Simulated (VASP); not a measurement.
# CdAg (F-43m) in VASP: single point with PBE

Aim: the single point of CdAg with PBE.

All numbers are computed with VASP 6.6.1; they aren't measurements. Logs are shortened: lines on timing, memory, paths and dates and some standing lists are left out, and cuts for length are marked.

**1. The cell of the first run**

It takes space group F-43m (No. 216, cubic). The conventional cell has a = 6.371 Å, b = 6.371 Å, c = 6.371 Å, α = 90.00°, β = 90.00°, γ = 90.00°. Within 3.6 Å of Cd (site symmetry -43m) lie 4 Ag at 2.76 Å. Ag (site symmetry -43m) has 4 Cd at 2.76 Å within 3.6 Å.

The cell was generated, and may not be a known phase.

**2. Single point, PBE**

INCAR reads:

```
SYSTEM = CdAg
PREC = Accurate ; ENCUT = 500
EDIFF = 1E-6 ; ISMEAR = 0
SIGMA = 0.1 ; LREAL = .False.
LASPH = .True. ; NELM = 120
ALGO = Normal ; ISIF = 2
LWAVE = .False. ; LCHARG = .False.
GGA = PE ; NBANDS = 18
GGA_COMPAT = .False.
```

KPOINTS reads:

```
regular mesh
0
Gamma
  6 6 6
  0 0 0
```

POSCAR reads:

```
CdAg
1.0
    0.0000000000      3.1856588647      3.1856588647
    3.1856588647      0.0000000000      3.1856588647
    3.1856588647      3.1856588647      0.0000000000
Cd Ag
1 1
Direct
    0.7500000000      0.7500000000      0.7500000000
    0.0000000000      0.0000000000      0.0000000000
```

Potentials or basis: VASP PAW PBE potentials, release 64 (Cd, Ag).

On the command line:

```sh
$ cat potpaw_PBE.64/Cd/POTCAR potpaw_PBE.64/Ag/POTCAR > POTCAR
$ mpirun -np 1 vasp_std > vasp.out
```

OUTCAR:

```text
SYSTEM = CdAg
   PREC = Accurate
   ENCUT = 500
   EDIFF = 1E-6
   ISMEAR = 0
   LREAL = .False.
   LASPH = .True.
   NELM = 120
   ISIF = 2
   GGA = PE

 ion  position               nearest neighbor table
   1  0.750  0.750  0.750-   2 2.76   2 2.76   2 2.76   2 2.76
   2  0.000  0.000  0.000-   1 2.76   1 2.76   1 2.76   1 2.76

  LATTYP: Found a face centered cubic cell.
 ALAT       =     6.3713177294

  Lattice vectors:

 A1 = (   0.0000000000,   3.1856588647,   3.1856588647)
 A2 = (   3.1856588647,   0.0000000000,   3.1856588647)
 A3 = (   3.1856588647,   3.1856588647,   0.0000000000)

Analysis of symmetry for initial positions (statically):
=====================================================================
 Subroutine PRICEL returns:
 Original cell was already a primitive cell.

 Routine SETGRP: Setting up the symmetry group for a
 face centered cubic supercell.

 Subroutine GETGRP returns: Found 24 space group operations
 (whereof 24 operations were pure point group operations)
 out of a pool of 48 trial point group operations.

The static configuration has the point symmetry T_d .

Analysis of symmetry for dynamics (positions and initial velocities):
=====================================================================
 Subroutine PRICEL returns:
 Original cell was already a primitive cell.

 Routine SETGRP: Setting up the symmetry group for a
 face centered cubic supercell.

 Subroutine GETGRP returns: Found 24 space group operations
 (whereof 24 operations were pure point group operations)
 out of a pool of 48 trial point group operations.

The dynamic configuration has the point symmetry T_d .

 Subroutine INISYM returns: Found 24 space group operations
 (whereof 24 operations are pure point group operations),
 and found     1 'primitive' translations

----------------------------------------------------------------------------------------

                                     Primitive cell

  volume of cell :      64.6588

  direct lattice vectors                    reciprocal lattice vectors
     0.000000000  3.185658865  3.185658865    -0.156953403  0.156953403  0.156953403
     3.185658865  0.000000000  3.185658865     0.156953403 -0.156953403  0.156953403
     3.185658865  3.185658865  0.000000000     0.156953403  0.156953403 -0.156953403

  length of vectors
     4.505201972  4.505201972  4.505201972     0.271851269  0.271851269  0.271851269

  position of ions in fractional coordinates (direct lattice)
[... 69 lines left out ...]
   NELM   =    120;   NELMIN=  2; NELMDL= -5     # of ELM steps
   EDIFF  = 0.1E-05   stopping-criterion for ELM
   LREAL  =      F    real-space projection
   EDIFFG = 0.1E-04   stopping-criterion for IOM
   NSW    =      0    number of steps for IOM
   IBRION =     -1    ionic relax: 0-MD 1-quasi-New 2-CG
   NFREE  =      0    steps in history (QN), initial steepest desc. (CG)
   ISIF   =      2    stress and relaxation
   ISYM   =      2    0-nonsym 1-usesym 2-fastsym
   POTIM  = 0.5000    time-step for ionic-motion
   TEBEG  =    0.0;   TEEND  =   0.0 temperature during run
   PSTRESS=    0.0 pullay stress
   NELECT =      23.0000    total number of electrons
   NUPDOWN=      -1.0000    fix difference up-down
   EMIN   =  10.00;   EMAX   =-10.00  energy-range for DOS
   EFERMI =   0.00;   METHOD = LEGACY
   ISMEAR =     0;   SIGMA  =   0.10  broadening in eV -4-tet -1-fermi 0-gaus
   EFERMI_NEDOS =   21; number of points for ismear=-14 and -15
   IALGO  =     38    algorithm
   IMIX   =      4    mixing-type and parameters
     AMIX     =   0.40;   BMIX     =  1.00
     AMIX_MAG =   1.60;   BMIX_MAG =  1.00
  volume/ion in A,a.u.               =      32.33       218.17
  Fermi-wavevector in a.u.,A,eV,Ry     =   1.159956  2.191999 18.306610  1.345498
  Thomas-Fermi vector in A             =   2.296543
   LORBIT       =      0    0 simple, 1 ext, 2 COOP (PROOUT), +10 PAW based schemes
   GGA     = PE    functional components
   LHFCALC =     F    Hartree Fock is set to
   AEXX    =    0.0000 exact exchange contribution
   IVDW    =     0    specifies the selected vdW correction
   LEPSILON=     F    determine dielectric tensor
   LRPA    =     F    only Hartree local field effects (RPA)
 non-spin polarized calculation
 Gauss-broadening in eV      SIGMA  =   0.10
  energy-cutoff  :      500.00
  volume of cell :       64.66
 maximum number of plane-waves:      1676
 NGX is ok and might be reduce to    36
   NGX = 17   NGY = 17   NGZ = 17

 number of electron      23.0000002 magnetization

 Free energy of the ion-electron system (eV)
  ---------------------------------------------------
  ext. energy  EPLUGINS =         0.00000000
  ---------------------------------------------------
  free energy    TOTEN  =        -2.56700936 eV

  energy without entropy =       -2.55524757  energy(sigma->0) =       -2.56112847

 E-fermi :   1.2058     XC(G=0):  -8.6253

 val. band max:        1.2036369041   @ k =  -0.3333   0.1667   0.0000
 cond. band min:       1.8210698412   @ k =   0.3333   0.0000   0.0000
 fundamental gap:      0.6174329372
 Fermi energy:         1.2058217321

 k-point     1 :       0.0000    0.0000    0.0000
  band No.  band energies     occupation
      1      -7.0674      2.00000
      2      -7.0674      2.00000
      3      -7.0674      2.00000
      4      -6.9845      2.00000
      5      -6.9845      2.00000
      6      -4.2797      2.00000
[... 313 lines left out ...]
      5      -6.9076      2.00000
      6      -3.3809      2.00000
[... 10 lines left out ...]
     17      12.0953      0.00000
     18      12.2521      0.00000

------------------------ aborting loop because EDIFF is reached ----------------------------------------

  FORCE on cell =-STRESS in cart. coord.  units (eV):
  Direction    XX          YY          ZZ          XY          YZ          ZX
  --------------------------------------------------------------------------------------
  -------------------------------------------------------------------------------------
  Total        0.0878352      0.0878352      0.0878352     -0.0000000      0.0000000      0.0000000
  in kB        2.1764641      2.1764641      2.1764641     -0.0000000      0.0000000      0.0000000
  external PRESSURE =       2.1764641 kB  Pullay stress =       0.0000000 kB

 VOLUME and BASIS-vectors are now :
 -----------------------------------------------------------------------------
  energy-cutoff  :      500.00
  volume of cell :       64.66
      direct lattice vectors                 reciprocal lattice vectors
     0.000000000  3.185658865  3.185658865    -0.156953403  0.156953403  0.156953403
     3.185658865  0.000000000  3.185658865     0.156953403 -0.156953403  0.156953403
     3.185658865  3.185658865  0.000000000     0.156953403  0.156953403 -0.156953403

 POSITION                                       TOTAL-FORCE (eV/Angst)
 -----------------------------------------------------------------------------------
      4.77849      4.77849      4.77849         0.000000      0.000000      0.000000
      0.00000      0.00000      0.00000        -0.000000     -0.000000     -0.000000
 -----------------------------------------------------------------------------------
    total drift:                               -0.000000     -0.000000     -0.000000

  FREE ENERGIE OF THE ION-ELECTRON SYSTEM (eV)
  ---------------------------------------------------
  free  energy   TOTEN  =        -2.5670093583 eV

  energy  without entropy=       -2.5552475720  energy(sigma->0) =       -2.56112847
```

OSZICAR:

```text
N       E                     dE             d eps       ncg     rms          rms(c)
DAV:   1     0.139171976477E+03    0.13917E+03   -0.10920E+04   576   0.110E+03
DAV:   2     0.428147631755E+00   -0.13874E+03   -0.13329E+03   592   0.280E+02
DAV:   3    -0.269256789970E+01   -0.31207E+01   -0.31134E+01   644   0.478E+01
DAV:   4    -0.270367026338E+01   -0.11102E-01   -0.11102E-01   632   0.268E+00
DAV:   5    -0.270380574916E+01   -0.13549E-03   -0.13549E-03   632   0.291E-01    0.350E+00
DAV:   6    -0.257621421744E+01    0.12759E+00   -0.47517E-01   604   0.649E+00    0.248E+00
DAV:   7    -0.256881698391E+01    0.73972E-02   -0.12390E-02   614   0.132E+00    0.151E+00
DAV:   8    -0.256695272172E+01    0.18643E-02   -0.57876E-03   618   0.648E-01    0.994E-02
DAV:   9    -0.256697234162E+01   -0.19620E-04   -0.39398E-04   618   0.248E-01    0.717E-02
DAV:  10    -0.256700543823E+01   -0.33097E-04   -0.33172E-05   650   0.482E-02    0.173E-02
DAV:  11    -0.256700898874E+01   -0.35505E-05   -0.62598E-06   646   0.319E-02    0.252E-03
DAV:  12    -0.256700935830E+01   -0.36956E-06   -0.87615E-07   512   0.670E-03
   1 F= -.25670094E+01 E0= -.25611285E+01  d E =-.117618E-01
```

stdout:

```text
POSCAR found type information on POSCAR CdAg
 POSCAR found :  2 types and       2 ions
 scaLAPACK will be used
 LDA part: xc-table for (Slater+PW92), standard interpolation
 POSCAR, INCAR and KPOINTS ok, starting setup
 FFT: planning ... GRIDC
 FFT: planning ... GRID_SOFT
 FFT: planning ... GRID
 WAVECAR not read
 entering main loop
```

Run time: 16 s. Hardware: 1 thread of Intel Xeon (Emerald Rapids), shared host; peak memory 0.2 GiB.

What came out:

* Free energy: -2.5670 eV
* Pressure: 0.2 GPa
* Band gap on the k mesh: zero (an odd number of electrons rules out a gap without spin polarisation)

Levels at points of the mesh, in eV from the Fermi level:
```csv
k point,band 7,band 8,band 9,band 10,band 11,band 12,band 13,band 14,band 15,band 16
"(0.00, 0.00, 0.00)",-4.12,-4.12,-4.12,-3.80,-3.80,6.57,6.57,6.57,7.57,7.59
"(0.50, 0.00, 0.00)",-4.04,-4.04,-3.79,-3.79,-2.37,-1.36,4.59,4.59,6.81,8.29
"(0.50, 0.50, 0.00)",-4.14,-3.88,-3.80,-3.80,-1.48,-0.95,2.36,2.36,5.51,5.57
```

The gap in the log of VASP goes by the Fermi energy; the results here count the filled bands.